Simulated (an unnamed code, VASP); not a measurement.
**RbIO3 (R3m) in two plane-wave programs**

Aim: how closely do two programs agree when they are given the same cell, functional and k mesh? The cell is taken from a series of runs on this material, whose earlier steps may have relaxed, scaled, displaced or heated it; both programs get it as it stands.

Method: plane waves, with VASP 6.6.1 beside it; PBEsol, in the unnamed code.

## (1) The starting structure

It takes space group R3m (No. 160, trigonal). The conventional cell has a = 6.375 Å, b = 6.375 Å, c = 7.866 Å, α = 90.00°, β = 90.00°, γ = 120.00°. Nearest to Rb lie 12 O at 3.09 to 3.36 Å. Nearest to I lie 3 O at 1.82 Å. Nearest to O lie 2 I at 1.82 to 2.73 Å and 4 Rb at 3.09 to 3.36 Å. Farther neighbours and most contacts between anions are not listed.

## (2) VASP: relaxation of cell and atoms, PBEsol

The relaxed volume is the usual yardstick between codes: in a stiff, nearly cubic crystal its relative difference is about their pressure difference at one cell divided by the bulk modulus.

Lines of VASP's logs that name or quote its potential files are left out.

Input file INCAR:

```
PREC     = Accurate       # precision mode
ENCUT    = 600            # plane-wave cutoff, eV
EDIFF    = 1E-6           # SCF threshold, eV
ISMEAR   = 0              # smearing method
SIGMA    = 0.01           # smearing width, eV
LREAL    = False          # projectors in reciprocal space
LASPH    = True           # aspherical terms in the spheres
NELM     = 60             # most SCF steps
ALGO     = Normal         # electronic algorithm
ISIF     = 3              # what is computed and relaxed
LWAVE    = False          # write WAVECAR
LCHARG   = False          # write CHGCAR
GGA      = PS             # functional
IBRION   = 2              # ionic algorithm
NSW      = 80             # ionic steps
EDIFFG   = -0.005         # ionic threshold
```

Input file POSCAR:

```
RbIO3
1.0
    3.1877289000      1.8404362000      2.6221107000
   -3.1877289000      1.8404362000      2.6221107000
    0.0000000000     -3.6808723000      2.6221107000
Rb I O
1 1 3
Direct
    0.5156429500      0.5156429500      0.5156429500
    0.0010502000      0.0010502000      0.0010502000
    0.0365325900      0.6019416700      0.0365325900
    0.0365325900      0.0365325900      0.6019416700
    0.6019416700      0.0365325900      0.0365325900
```

Input file KPOINTS:

```
regular mesh
0
Gamma
  6 6 6
```

The projector-augmented-wave data sets are Rb_sv, I and O (PBE family, release 64).

Started as:

```console
$ mpirun -np 1 vasp_std > vasp.out
```

Numbers of over 12 decimals in the logs are rounded to 6 here.

Log:

```text
[banner, memory and clock lines left out]
POSCAR found type information on POSCAR RbI O
 POSCAR found :  3 types and       5 ions
|                                                                             |
|                                                                             |
|     You enforced a specific xc type in the INCAR file but a different       |
|     [... a line on the potential file left out ...]
|     I HOPE YOU KNOW WHAT YOU ARE DOING!                                     |
|                                                                             |

 LDA part: xc-table for (Slater+PW92), standard interpolation
 POSCAR, INCAR and KPOINTS ok, starting setup
 FFT: planning ... GRIDC
 FFT: planning ... GRID_SOFT
 FFT: planning ... GRID
 WAVECAR not read
 entering main loop
N       E                     dE             d eps       ncg     rms          rms(c)
DAV:   1     0.236163932886E+03    0.23616E+03   -0.18363E+04  1344   0.163E+03
DAV:   2    -0.135584567557E+02   -0.24972E+03   -0.24190E+03  1871   0.316E+02
DAV:   3    -0.287350674919E+02   -0.15177E+02   -0.15120E+02  1818   0.846E+01
DAV:   4    -0.291286094717E+02   -0.39354E+00   -0.39307E+00  2126   0.106E+01
DAV:   5    -0.291340709079E+02   -0.54614E-02   -0.54579E-02  1659   0.108E+00    0.328E+01
DAV:   6    -0.235666364007E+02    0.55674E+01   -0.24874E+01  1369   0.331E+01    0.141E+01
DAV:   7    -0.234940806640E+02    0.72556E-01   -0.22231E+00  1639   0.102E+01    0.136E+01
DAV:   8    -0.234574337812E+02    0.36647E-01   -0.88400E-02  1639   0.214E+00    0.955E+00
DAV:   9    -0.234388705379E+02    0.18563E-01   -0.45521E-02  1659   0.177E+00    0.118E+00
DAV:  10    -0.234376231553E+02    0.12474E-02   -0.84819E-03  1619   0.630E-01    0.149E+00
DAV:  11    -0.234376458205E+02   -0.22665E-04   -0.10804E-03  1675   0.213E-01    0.792E-01
DAV:  12    -0.234376921826E+02   -0.46362E-04   -0.10477E-04  1634   0.716E-02    0.288E-01
DAV:  13    -0.234376593396E+02    0.32843E-04   -0.12150E-04  1846   0.771E-02    0.484E-02
DAV:  14    -0.234376595137E+02   -0.17409E-06   -0.13400E-05  1629   0.248E-02    0.235E-02
DAV:  15    -0.234376589374E+02    0.57628E-06   -0.25069E-06  1403   0.115E-02
   1 F= -.23437659E+02 E0= -.23437659E+02  d E =-.234377E+02
[... from here on, the cycles between the ionic steps are left out ...]
   2 F= -.23397899E+02 E0= -.23397899E+02  d E =0.397596E-01
   3 F= -.23447648E+02 E0= -.23447648E+02  d E =-.998940E-02
   4 F= -.23453470E+02 E0= -.23453470E+02  d E =-.582180E-02
   7 F= -.23460302E+02 E0= -.23460302E+02  d E =-.126539E-01
   8 F= -.23460406E+02 E0= -.23460406E+02  d E =-.127578E-01
   9 F= -.23460435E+02 E0= -.23460435E+02  d E =-.127867E-01
  10 F= -.23460303E+02 E0= -.23460303E+02  d E =0.131746E-03
  11 F= -.23460529E+02 E0= -.23460529E+02  d E =-.938475E-04
  12 F= -.23460661E+02 E0= -.23460661E+02  d E =-.132484E-03
  13 F= -.23460655E+02 E0= -.23460655E+02  d E =-.125649E-03
  14 F= -.23460667E+02 E0= -.23460667E+02  d E =-.138144E-03
  15 F= -.23460741E+02 E0= -.23460741E+02  d E =-.739021E-04
  16 F= -.23460742E+02 E0= -.23460742E+02  d E =-.747531E-04
  17 F= -.23460796E+02 E0= -.23460796E+02  d E =-.544970E-04
  18 F= -.23460828E+02 E0= -.23460828E+02  d E =-.863353E-04
  19 F= -.23460838E+02 E0= -.23460838E+02  d E =-.999529E-05
  20 F= -.23460839E+02 E0= -.23460839E+02  d E =-.104065E-04
  21 F= -.23460835E+02 E0= -.23460835E+02  d E =-.645999E-05
  22 F= -.23460838E+02 E0= -.23460838E+02  d E =-.973727E-05
  23 F= -.23460838E+02 E0= -.23460838E+02  d E =-.997066E-05
       N       E                     dE             d eps       ncg     rms          rms(c)
DAV:   1    -0.234608423392E+02   -0.42053E-05   -0.20629E-04  1359   0.112E-01    0.175E-02
DAV:   2    -0.234608405849E+02    0.17543E-05   -0.75590E-06  1619   0.209E-02    0.927E-03
DAV:   3    -0.234608401614E+02    0.42349E-06   -0.74663E-07   977   0.617E-03
  24 F= -.23460840E+02 E0= -.23460840E+02  d E =-.207128E-05
[... lines that VASP prints between these steps are left out, but for these:]
 ZBRENT: increasing intervall
 ZBRENT: bracketing found
 ZBRENT: interpolating
 ZBRENT: interpolating
 ZBRENT: bisectioning
 ZBRENT: interpolating
 ZBRENT: increasing intervall
 ZBRENT: bracketing found
 ZBRENT: interpolating
 ZBRENT: interpolating
 ZBRENT: accuracy reached
 reached required accuracy - stopping structural energy minimisation
```

Parts of OUTCAR (step 2):

```text
 ion  position               nearest neighbor table
   1  0.516  0.516  0.516-   3 3.09   5 3.09   4 3.09   4 3.21   4 3.21   5 3.21   3 3.21   5 3.21
                             3 3.21   5 3.36   3 3.36   4 3.36   2 3.82   2 3.87   2 3.87   2 3.87
   2  0.001  0.001  0.001-   3 1.82   5 1.82   4 1.82   4 2.73   5 2.73   3 2.73   1 3.82   1 3.87
                             1 3.87   1 3.87   1 3.95   1 3.95   1 3.95   1 4.05
   3  0.037  0.602  0.037-   2 1.82   2 2.73   1 3.09   1 3.21   1 3.21   1 3.36
   4  0.037  0.037  0.602-   2 1.82   2 2.73   1 3.09   1 3.21   1 3.21   1 3.36
   5  0.602  0.037  0.037-   2 1.82   2 2.73   1 3.09   1 3.21   1 3.21   1 3.36

----------------------------------------------------------------------------------------

  volume of cell :      92.3006

  direct lattice vectors                    reciprocal lattice vectors
     3.187728900  1.840436200  2.622110700     0.156851481  0.090558244  0.127124049
    -3.187728900  1.840436200  2.622110700    -0.156851481  0.090558244  0.127124049
     0.000000000 -3.680872300  2.622110700     0.000000000 -0.181116487  0.127124053

 Following reciprocal coordinates:
            Coordinates               Weight
  0.000000  0.000000  0.000000      1.000000
  0.166667  0.000000  0.000000      6.000000
  0.333333 -0.000000 -0.000000      6.000000
  0.500000 -0.000000 -0.000000      3.000000
  0.166667  0.166667  0.000000      6.000000
  0.333333  0.166667 -0.000000     12.000000
  0.500000  0.166667 -0.000000     12.000000
 -0.333333  0.166667  0.000000     12.000000
 -0.166667  0.166667  0.000000      6.000000
  0.333333  0.333333 -0.000000      6.000000
  0.500000  0.333333 -0.000000     12.000000
 -0.333333  0.333333  0.000000      6.000000
[...]
11      -2.4110      2.00000
     12      -0.1000      2.00000
     13      -0.0169      2.00000
     14       0.6445      2.00000
     15       0.6580      2.00000
     16       0.7847      2.00000
     17       0.9676      2.00000
     18       6.3449      0.00000
     19       7.3825      0.00000
     20       7.7093      0.00000
     21       9.7447      0.00000

 k-point    16 :       0.5000    0.1667    0.1667
  band No.  band energies     occupation
      1     -22.4082      2.00000
      2     -17.8878      2.00000
      3     -15.3725      2.00000
      4     -15.1413      2.00000
      5      -8.9152      2.00000
      6      -6.6229      2.00000
      7      -6.5804      2.00000
      8      -6.5195      2.00000
      9      -3.7911      2.00000
     10      -3.5561      2.00000
     11      -1.8022      2.00000
     12      -0.1755      2.00000
     13      -0.1520      2.00000
     14       0.4133      2.00000
     15       0.6426      2.00000
     16       0.9623      2.00000
     17       1.1183      2.00000
     18       5.6555      0.00000
     19       7.3127      0.00000
     20       7.8443      0.00000
     21      10.0261      0.00000

 k-point    17 :      -0.3333    0.1667    0.1667
  band No.  band energies     occupation
      1     -22.4116      2.00000
      2     -17.9364      2.00000
      3     -15.3001      2.00000
      4     -15.1447      2.00000
      5      -8.7156      2.00000
      6      -6.6380      2.00000
      7      -6.5801      2.00000
      8      -6.5190      2.00000
      9      -3.8060      2.00000
     10      -3.6868      2.00000
     11      -2.0222      2.00000
     12      -0.4036      2.00000
     13      -0.1031      2.00000
     14       0.3095      2.00000
     15       0.6713      2.00000
     16       0.9269      2.00000
     17       1.1428      2.00000
     18       6.4440      0.00000
     19       7.4448      0.00000
     20       8.0067      0.00000
     21       9.5900      0.00000

 k-point    18 :      -0.1667    0.1667    0.1667
  band No.  band energies     occupation
      1     -22.4189      2.00000
      2     -18.0265      2.00000
      3     -15.1570      2.00000
      4     -15.1508      2.00000
      5      -8.2609      2.00000
      6      -6.6424      2.00000
      7      -6.5902      2.00000
      8      -6.5207      2.00000
      9      -4.0259      2.00000
     10      -3.8276      2.00000
     11      -2.8827      2.00000
     12      -0.1175      2.00000
     13       0.0807      2.00000
     14       0.2641      2.00000
     15       0.7123      2.00000
     16       0.8611      2.00000
     17       1.0003      2.00000
     18       7.4765      0.00000
     19       7.6902      0.00000
     20       8.2310      0.00000
     21       9.2102      0.00000

 [... further k-points ...]

------------------------ aborting loop because EDIFF is reached ----------------------------------------

  FORCE on cell =-STRESS in cart. coord.  units (eV):
  Direction    XX          YY          ZZ          XY          YZ          ZX
  --------------------------------------------------------------------------------------
  augment   -15.72303   -15.72303   -17.46511    -0.00000    -0.00000     0.00000
  -------------------------------------------------------------------------------------
  Total        0.0123363      0.0123363     -0.0109671      0.0000000     -0.0000000      0.0000000
  in kB        0.2221426      0.2221426     -0.1974873      0.0000000     -0.0000000      0.0000000
  external PRESSURE =       0.0822660 kB  Pullay stress =       0.0000000 kB

 VOLUME and BASIS-vectors are now :
 -----------------------------------------------------------------------------
  energy-cutoff  :      600.00
  volume of cell :       88.97
      direct lattice vectors                 reciprocal lattice vectors
     3.145842995  1.816253360  2.595367222     0.158939909  0.091763998  0.128433976
    -3.145842995  1.816253360  2.595367222    -0.158939909  0.091763998  0.128433976
    -0.000000000 -3.632506621  2.595367223     0.000000000 -0.183527996  0.128433979

 POSITION                                       TOTAL-FORCE (eV/Angst)
 -----------------------------------------------------------------------------------
     -0.00000      0.00000      4.01709         0.000000     -0.000000     -0.001093
     -0.00000      0.00000      0.02831        -0.000000      0.000000      0.002440
     -1.75081      1.01083      1.74443         0.002200     -0.001270     -0.000449
     -0.00000     -2.02166      1.74443         0.000000      0.002540     -0.000449
      1.75081      1.01083      1.74443        -0.002200     -0.001270     -0.000449
 -----------------------------------------------------------------------------------
    total drift:                                0.000000     -0.000000     -0.000336

  FREE ENERGIE OF THE ION-ELECTRON SYSTEM (eV)
  ---------------------------------------------------
  free  energy   TOTEN  =       -23.4608401614 eV

  energy  without entropy=      -23.4608401614  energy(sigma->0) =      -23.46084016

 reached required accuracy - stopping structural energy minimisation

[... 6 further parts left out ...]
```

CONTCAR:

```
RbIO3
   1.00000000000000
     3.1458429949540028    1.8162533595570567    2.5953672222792035
    -3.1458429949540028    1.8162533595570567    2.5953672222792035
    -0.0000000000000000   -3.6325066214526651    2.5953672230064146
  Rb              I               O
     1     1     3
Direct
     0.5159305386048204    0.5159305386048204    0.5159305386048728
     0.0036363045956099    0.0036363045956099    0.0036363045950648
     0.0385290931721264    0.5950749704543385    0.0385290931729471
     0.0385290931731092    0.0385290931731092    0.5950749704541726
     0.5950749704543385    0.0385290931721264    0.0385290931729471
```

(Continued in part 2 of 2.)

[Lines on the potential files, build, host, timing and source positions are cut from VASP's logs without a mark.]

[Logs are printed without paths, hosts, clocks, repeated set-up lines and the standing remarks that a program may print on its own settings, such as how far it seeks lower states.]

[Hosts, paths, dates, database ids (printed as entryN), source tags and the programs' standing remarks are cut or masked in the printed files.]

[VASP runs that did not converge can be left out without a line of their own.]
